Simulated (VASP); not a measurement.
# DyZn (Pm-3m) in VASP: settings compared

Aim: see how the results for DyZn move with the level of theory and the settings. Levels: LDA, LDA+U. Tasks: single point.

All numbers are computed with VASP 6.6.1; they aren't measurements. Logs are shortened: lines on timing, memory, paths and dates and some standing lists are left out, and cuts for length are marked.

**1. The cell of the first run**

Symmetry: Pm-3m, No. 221, cubic system. The conventional cell has a = 3.545 Å, b = 3.545 Å, c = 3.545 Å, α = 90.00°, β = 90.00°, γ = 90.00°. Dy (site symmetry m-3m) has 8 Zn at 3.07 Å and 6 Dy at 3.55 Å within 4.0 Å. Within 4.0 Å of Zn (site symmetry m-3m) lie 8 Dy at 3.07 Å and 6 Zn at 3.55 Å.

**2. Single point, LDA**

File INCAR:

```
  PREC = Accurate
  ENCUT = 600
  EDIFF = 1E-6
  ISMEAR = -1
  SIGMA = 0.05
  LREAL = False
  LASPH = True
  NELM = 200
  ALGO = Normal
  ISIF = 2
  LWAVE = False
  LCHARG = False
  GGA = CA
  NBANDS = 40
  GGA_COMPAT = False
  LMAXMIX = 6
```

File KPOINTS:

```
Automatic mesh
0
Gamma
  6 9 6
```

File POSCAR:

```
DyZn
1.0
    0.0000000000      3.5450065600      3.5450065600
    3.5450065600      0.0000000000      0.0000000000
    0.0000000000      3.5450065600     -3.5450065600
Dy Zn
2 2
Direct
    0.0000000000      0.0000000000      0.0000000000
    0.5000000000      0.0000000000      0.5000000000
    0.5000000000      0.5000000000      0.0000000000
    0.0000000000      0.5000000000      0.5000000000
```

Potentials or basis: VASP PAW PBE potentials, release 64 (Dy, Zn).

Launch:

```
> cat potpaw_PBE.64/Dy/POTCAR potpaw_PBE.64/Zn/POTCAR > POTCAR
> mpirun -np 1 vasp_std > vasp.out
```

OUTCAR:

```text
PREC = Accurate
   ENCUT = 600
   EDIFF = 1E-6
   ISMEAR = -1
   LREAL = False
   LASPH = True
   NELM = 200
   ISIF = 2
   GGA = CA

 ion  position               nearest neighbor table
   1  0.000  0.000  0.000-   3 3.07   4 3.07   4 3.07   3 3.07   4 3.07   4 3.07   3 3.07   3 3.07
                             2 3.55   2 3.55   2 3.55   2 3.55
   2  0.500  0.000  0.500-   3 3.07   4 3.07   3 3.07   3 3.07   4 3.07   3 3.07   4 3.07   4 3.07
                             1 3.55   1 3.55   1 3.55   1 3.55
   3  0.500  0.500  0.000-   1 3.07   2 3.07   2 3.07   1 3.07   2 3.07   2 3.07   1 3.07   1 3.07

   4  0.000  0.500  0.500-   1 3.07   2 3.07   1 3.07   1 3.07   2 3.07   1 3.07   2 3.07   2 3.07

  LATTYP: Found a simple tetragonal cell.
 ALAT       =     5.0133963559
 C/A-ratio  =     0.7071067812

  Lattice vectors:

 A1 = (   0.0000000000,  -3.5450065600,  -3.5450065600)
 A2 = (   0.0000000000,   3.5450065600,  -3.5450065600)
 A3 = (   3.5450065600,   0.0000000000,   0.0000000000)

Analysis of symmetry for initial positions (statically):
=====================================================================
 Subroutine PRICEL returns following result:

  LATTYP: Found a simple cubic cell.
 ALAT       =     3.5450065600

  Lattice vectors:

 A1 = (   0.0000000000,   0.0000000000,   3.5450065600)
 A2 = (   3.5450065600,   0.0000000000,   0.0000000000)
 A3 = (   0.0000000000,   3.5450065600,   0.0000000000)

   2 primitive cells build up your supercell.

 Routine SETGRP: Setting up the symmetry group for a
 simple tetragonal supercell.

 Subroutine GETGRP returns: Found 16 space group operations
 (whereof 16 operations were pure point group operations)
 out of a pool of 16 trial point group operations.

The static configuration has the point symmetry D_4h.

Analysis of symmetry for dynamics (positions and initial velocities):
=====================================================================
 Subroutine PRICEL returns following result:

  LATTYP: Found a simple cubic cell.
 ALAT       =     3.5450065600

  Lattice vectors:

 A1 = (   0.0000000000,   0.0000000000,   3.5450065600)
 A2 = (   3.5450065600,   0.0000000000,   0.0000000000)
 A3 = (   0.0000000000,   3.5450065600,   0.0000000000)

   2 primitive cells build up your supercell.

 Routine SETGRP: Setting up the symmetry group for a
 simple tetragonal supercell.

 Subroutine GETGRP returns: Found 16 space group operations
 (whereof 16 operations were pure point group operations)
 out of a pool of 16 trial point group operations.

The dynamic configuration has the point symmetry D_4h.

 Subroutine INISYM returns: Found 16 space group operations
 (whereof 16 operations are pure point group operations),
 and found     2 'primitive' translations

----------------------------------------------------------------------------------------

                                     Primitive cell

  volume of cell :      44.5504

  direct lattice vectors                    reciprocal lattice vectors
     0.000000000  0.000000000  3.545006560     0.000000000  0.000000000  0.282086925
     3.545006560  0.000000000  0.000000000     0.282086925  0.000000000  0.000000000
     0.000000000  3.545006560  0.000000000     0.000000000  0.282086925  0.000000000

  length of vectors
     3.545006560  3.545006560  3.545006560     0.282086925  0.282086925  0.282086925

  position of ions in fractional coordinates (direct lattice)
     0.000000000  0.000000000  0.000000000
     0.500000000  0.500000000  0.500000000

  ion indices of the primitive-cell ions
   primitive index   ion index
                 1           1
                 2           3

----------------------------------------------------------------------------------------

 KPOINTS: Automatic mesh

Automatic generation of k-mesh.
 Grid dimensions read from file:
 generate k-points for:    6    9    6

 Generating k-lattice:

  Cartesian coordinates                     Fractional coordinates (reciprocal lattice)
     0.000000000  0.023507244  0.023507244     0.166666667  0.000000000  0.000000000
     0.031342992  0.000000000  0.000000000     0.000000000  0.111111111  0.000000000
     0.000000000  0.023507244 -0.023507244     0.000000000  0.000000000  0.166666667

  Length of vectors
     0.033244263  0.031342992  0.033244263

  Shift w.r.t. Gamma in fractional coordinates (k-lattice)
     0.000000000  0.000000000  0.000000000

 Subroutine IBZKPT returns following result:
 ===========================================

 Found     50 irreducible k-points:

 Following reciprocal coordinates:
            Coordinates               Weight
  0.000000  0.000000  0.000000      1.000000
  0.166667  0.000000  0.000000      4.000000
  0.333333  0.000000  0.000000      4.000000
  0.500000  0.000000  0.000000      2.000000
  0.000000  0.111111  0.000000      2.000000
  0.166667  0.111111  0.000000      8.000000
[... 16 lines left out ...]
  0.500000  0.000000  0.166667      4.000000
  0.166667  0.111111  0.166667      8.000000
 [... further k-points ...]
   k-points           NKPTS =     50   k-points in BZ     NKDIM =     50   number of bands    NBANDS=     40
   number of dos      NEDOS =    301   number of ions     NIONS =      4
   total plane-waves  NPLWV =  44800
   dimension x,y,z NGX =    40 NGY =   28 NGZ =   40
   dimension x,y,z NGXF=    80 NGYF=   56 NGZF=   80
   ions per type =               2   2
   NGX,Y,Z   is equivalent  to a cutoff of  13.26, 13.13, 13.26 a.u.
   NGXF,Y,Z  is equivalent  to a cutoff of  26.53, 26.26, 26.53 a.u.
 SYSTEM =  unknown system
   PREC   = accura    normal or accurate (medium, high low for compatibility)
   ISTART =      0    job   : 0-new  1-cont  2-samecut
   ICHARG =      2    charge: 1-file 2-atom 10-const
   ISPIN  =      1    spin polarized calculation?
   LNONCOLLINEAR =      F non collinear calculations
   LSORBIT =      F    spin-orbit coupling
   LASPH  =      T    aspherical Exc in radial PAW
   ENCUT  =  600.0 eV  44.10 Ry    6.64 a.u.  10.01  7.08 10.01*2*pi/ulx,y,z
   NELM   =    200;   NELMIN=  2; NELMDL= -5     # of ELM steps
   EDIFF  = 0.1E-05   stopping-criterion for ELM
   LREAL  =      F    real-space projection
   EDIFFG = 0.1E-04   stopping-criterion for IOM
   NSW    =      0    number of steps for IOM
   IBRION =     -1    ionic relax: 0-MD 1-quasi-New 2-CG
   NFREE  =      0    steps in history (QN), initial steepest desc. (CG)
   ISIF   =      2    stress and relaxation
   ISYM   =      2    0-nonsym 1-usesym 2-fastsym
   POTIM  = 0.5000    time-step for ionic-motion
   TEBEG  =    0.0;   TEEND  =   0.0 temperature during run
   PSTRESS=    0.0 pullay stress
   NELECT =      64.0000    total number of electrons
   NUPDOWN=      -1.0000    fix difference up-down
   EMIN   =  10.00;   EMAX   =-10.00  energy-range for DOS
   EFERMI =   0.00;   METHOD = LEGACY
   ISMEAR =    -1;   SIGMA  =   0.05  broadening in eV -4-tet -1-fermi 0-gaus
   EFERMI_NEDOS =   21; number of points for ismear=-14 and -15
   IALGO  =     38    algorithm
   IMIX   =      4    mixing-type and parameters
     AMIX     =   0.40;   BMIX     =  1.00
     AMIX_MAG =   1.60;   BMIX_MAG =  1.00
  volume/ion in A,a.u.               =      22.28       150.32
  Fermi-wavevector in a.u.,A,eV,Ry     =   1.466137  2.770597 29.246494  2.149557
  Thomas-Fermi vector in A             =   2.581910
   LORBIT       =      0    0 simple, 1 ext, 2 COOP (PROOUT), +10 PAW based schemes
   GGA     = CA    functional components
   LHFCALC =     F    Hartree Fock is set to
   AEXX    =    0.0000 exact exchange contribution
   IVDW    =     0    specifies the selected vdW correction
   LEPSILON=     F    determine dielectric tensor
   LRPA    =     F    only Hartree local field effects (RPA)
 non-spin polarized calculation
  energy-cutoff  :      600.00
  volume of cell :       89.10
 maximum number of plane-waves:      2996
   NGX = 21   NGY = 15   NGZ = 21

 number of electron      64.0000034 magnetization

 Free energy of the ion-electron system (eV)
  ---------------------------------------------------
  ext. energy  EPLUGINS =         0.00000000
  ---------------------------------------------------
  free energy    TOTEN  =       -14.89361836 eV

  energy without entropy =      -14.29048435  energy(sigma->0) =      -14.59205136

 E-fermi :   2.4239     XC(G=0): -11.1519

 val. band max:        2.4236345803   @ k =   0.1667   0.0000   0.0000
 cond. band min:       2.4240837796   @ k =   0.5000   0.4444   0.3333
 fundamental gap:      0.0004491993
 Fermi energy:         2.4238979113

 k-point     1 :       0.0000    0.0000    0.0000
  band No.  band energies     occupation
      1     -42.3040      2.00000
      2     -42.2571      2.00000
      3     -18.9478      2.00000
      4     -18.9478      2.00000
      5     -18.5431      2.00000
      6     -18.5431      2.00000
[... 32 lines left out ...]
     39       3.1455      0.00000
     40       6.3543      0.00000

 k-point     2 :       0.1667    0.0000    0.0000
  band No.  band energies     occupation
      1     -42.3008      2.00000
      2     -42.2602      2.00000
      3     -18.9275      2.00000
      4     -18.9217      2.00000
      5     -18.5778      2.00000
      6     -18.5713      2.00000
[... 32 lines left out ...]
     39       4.0971      0.00000
     40       6.1044      0.00000

 k-point     3 :       0.3333    0.0000    0.0000
  band No.  band energies     occupation
      1     -42.2922      2.00000
      2     -42.2687      2.00000
      3     -18.8675      2.00000
      4     -18.8498      2.00000
      5     -18.6665      2.00000
      6     -18.6476      2.00000
[... 32 lines left out ...]
     39       4.6032      0.00000
     40       5.0080      0.00000

 k-point     4 :       0.5000    0.0000    0.0000
  band No.  band energies     occupation
      1     -42.2804      2.00000
      2     -42.2804      2.00000
      3     -18.7741      2.00000
      4     -18.7741      2.00000
      5     -18.7498      2.00000
      6     -18.7498      2.00000
[... 32 lines left out ...]
     39       4.6622      0.00000
     40       4.6622      0.00000
[... 772 lines left out ...]
     39       4.3953      0.00000
     40       5.2527      0.00000

 k-point    23 :       0.5000    0.0000    0.1667
  band No.  band energies     occupation
      1     -42.2803      2.00000
      2     -42.2803      2.00000
      3     -18.8960      2.00000
      4     -18.8960      2.00000
      5     -18.6297      2.00000
      6     -18.6297      2.00000
[... 32 lines left out ...]
     39       4.5954      0.00000
     40       4.5954      0.00000

 k-point    24 :       0.1667    0.1111    0.1667
  band No.  band energies     occupation
      1     -42.2953      2.00000
      2     -42.2602      2.00000
      3     -18.9611      2.00000
      4     -18.8333      2.00000
      5     -18.6648      2.00000
      6     -18.5902      2.00000
[... 32 lines left out ...]
     39       4.3910      0.00000
     40       5.3952      0.00000

 [... further k-points ...]
[... 5 lines left out ...]
  --------------------------------------------------------------------------------------
  -------------------------------------------------------------------------------------
  Total       -2.3093791     -2.3214464     -2.3214464     -0.0000000      0.0000000     -0.0000000
  in kB      -41.5264380    -41.7434291    -41.7434291     -0.0000000      0.0000000     -0.0000000
  external PRESSURE =     -41.6710988 kB  Pullay stress =       0.0000000 kB

 VOLUME and BASIS-vectors are now :
 -----------------------------------------------------------------------------
  energy-cutoff  :      600.00
  volume of cell :       89.10
      direct lattice vectors                 reciprocal lattice vectors
     0.000000000  3.545006560  3.545006560     0.000000000  0.141043463  0.141043463
     3.545006560  0.000000000  0.000000000     0.282086925  0.000000000  0.000000000
     0.000000000  3.545006560 -3.545006560     0.000000000  0.141043463 -0.141043463

 POSITION                                       TOTAL-FORCE (eV/Angst)
 -----------------------------------------------------------------------------------
      0.00000      0.00000      0.00000         0.000000      0.000000     -0.000000
      0.00000      3.54501      0.00000        -0.000000     -0.000000     -0.000000
      1.77250      1.77250      1.77250         0.000000      0.000000      0.000000
      1.77250      1.77250     -1.77250         0.000000      0.000000      0.000000
 -----------------------------------------------------------------------------------
    total drift:                               -0.000000     -0.000000      0.000000

  FREE ENERGIE OF THE ION-ELECTRON SYSTEM (eV)
  ---------------------------------------------------
  free  energy   TOTEN  =       -14.8936183643 eV

  energy  without entropy=      -14.2904843486  energy(sigma->0) =      -14.59205136
```

It took 7.9 min on 1 thread of AMD EPYC 9755, shared host; peak memory 0.29 GiB.

What came out:

- Free energy: -14.8936 eV
- Pressure: -4.2 GPa
- Band gap on the k mesh: zero (bands 32 and 33 overlap by 0.05 eV)

Levels at points of the mesh, in eV from the Fermi level:
| k point | band 31 | band 32 | band 33 | band 34 | band 35 | band 36 |
| --- | --- | --- | --- | --- | --- | --- |
| (0.00, 0.00, 0.00) | -0.08 | 0.00 | 0.01 | 0.05 | 0.62 | 0.62 |
| (0.50, 0.00, 0.00) | -0.05 | -0.05 | 0.00 | 0.00 | 0.18 | 0.18 |
| (0.50, 0.00, 0.50) | -0.01 | -0.01 | 0.04 | 0.04 | 0.04 | 0.04 |

Caveat: the cell stands under tension; the PAW data sets were made with another functional, which shifts forces and pressure a little; spin-orbit coupling is left out, which moves the levels of the heavy elements; semilocal functionals describe open f shells poorly, which spoils levels, moments and volumes. Spin polarisation is off, so any magnetic state and its effect on volume and gap are missing.

**3. Single point, LDA+U**

File INCAR:

```
PREC = Accurate
ENCUT = 600
EDIFF = 1E-6
ISMEAR = -1
SIGMA = 0.05
LREAL = F
LASPH = T
NELM = 200
ALGO = Normal
ISIF = 2
LWAVE = F
LCHARG = F
LMAXMIX = 6
LDAU = T
LDAUTYPE = 2
LDAUL = 3 -1
LDAUU = 1 0
LDAUJ = 0 0
LDAUPRINT = 1
GGA = CA
NBANDS = 40
GGA_COMPAT = F
```

KPOINTS is that of step 2.

POSCAR is that of step 2.

Potentials or basis: VASP PAW PBE potentials, release 64 (Dy, Zn).

Launch:

```
> cat potpaw_PBE.64/Dy/POTCAR potpaw_PBE.64/Zn/POTCAR > POTCAR
> mpirun -np 1 vasp_std > vasp.out
```

Wall time 8.2 min (1 thread of AMD EPYC 9755, shared host); peak memory 0.29 GiB.

It converged, with:

| Quantity | Value |
| --- | --- |
| Free energy | -12.3547 eV |
| Pressure | -4.5 GPa |
| Band gap on the k mesh | zero (bands 32 and 33 overlap by 0.02 eV) |

Levels at points of the mesh, in eV from the Fermi level:
| k point | band 28 | band 29 | band 30 | band 31 | band 32 | band 33 | band 34 | band 35 | band 36 | band 37 |
| --- | --- | --- | --- | --- | --- | --- | --- | --- | --- | --- |
| (0.00, 0.00, 0.00) | -0.20 | -0.20 | -0.16 | 0.02 | 0.02 | 0.02 | 0.14 | 0.70 | 0.70 | 0.77 |
| (0.50, 0.00, 0.00) | -0.22 | -0.18 | -0.18 | -0.04 | -0.04 | 0.07 | 0.07 | 0.21 | 0.21 | 0.69 |
| (0.50, 0.00, 0.50) | -0.21 | -0.20 | -0.20 | -0.04 | -0.04 | 0.09 | 0.09 | 0.09 | 0.09 | 1.28 |

Eigenvalues of the final occupation matrices:
```tsv
site	spin	trace	eigenvalues
site 1 f	1	4.77	0.31 0.31 0.31 0.96 0.96 0.96 0.97
site 1 f	2	4.77	0.31 0.31 0.31 0.96 0.96 0.96 0.97
site 2 f	1	4.77	0.31 0.31 0.31 0.96 0.96 0.96 0.97
site 2 f	2	4.77	0.31 0.31 0.31 0.96 0.96 0.96 0.97
```

Caveat: the cell stands under tension; the PAW data sets were made with another functional, which shifts forces and pressure a little; spin-orbit coupling is left out, which moves the levels of the heavy elements; U without spin polarisation on a metal has little footing. Spin polarisation is off, so any magnetic state and its effect on volume and gap are missing.
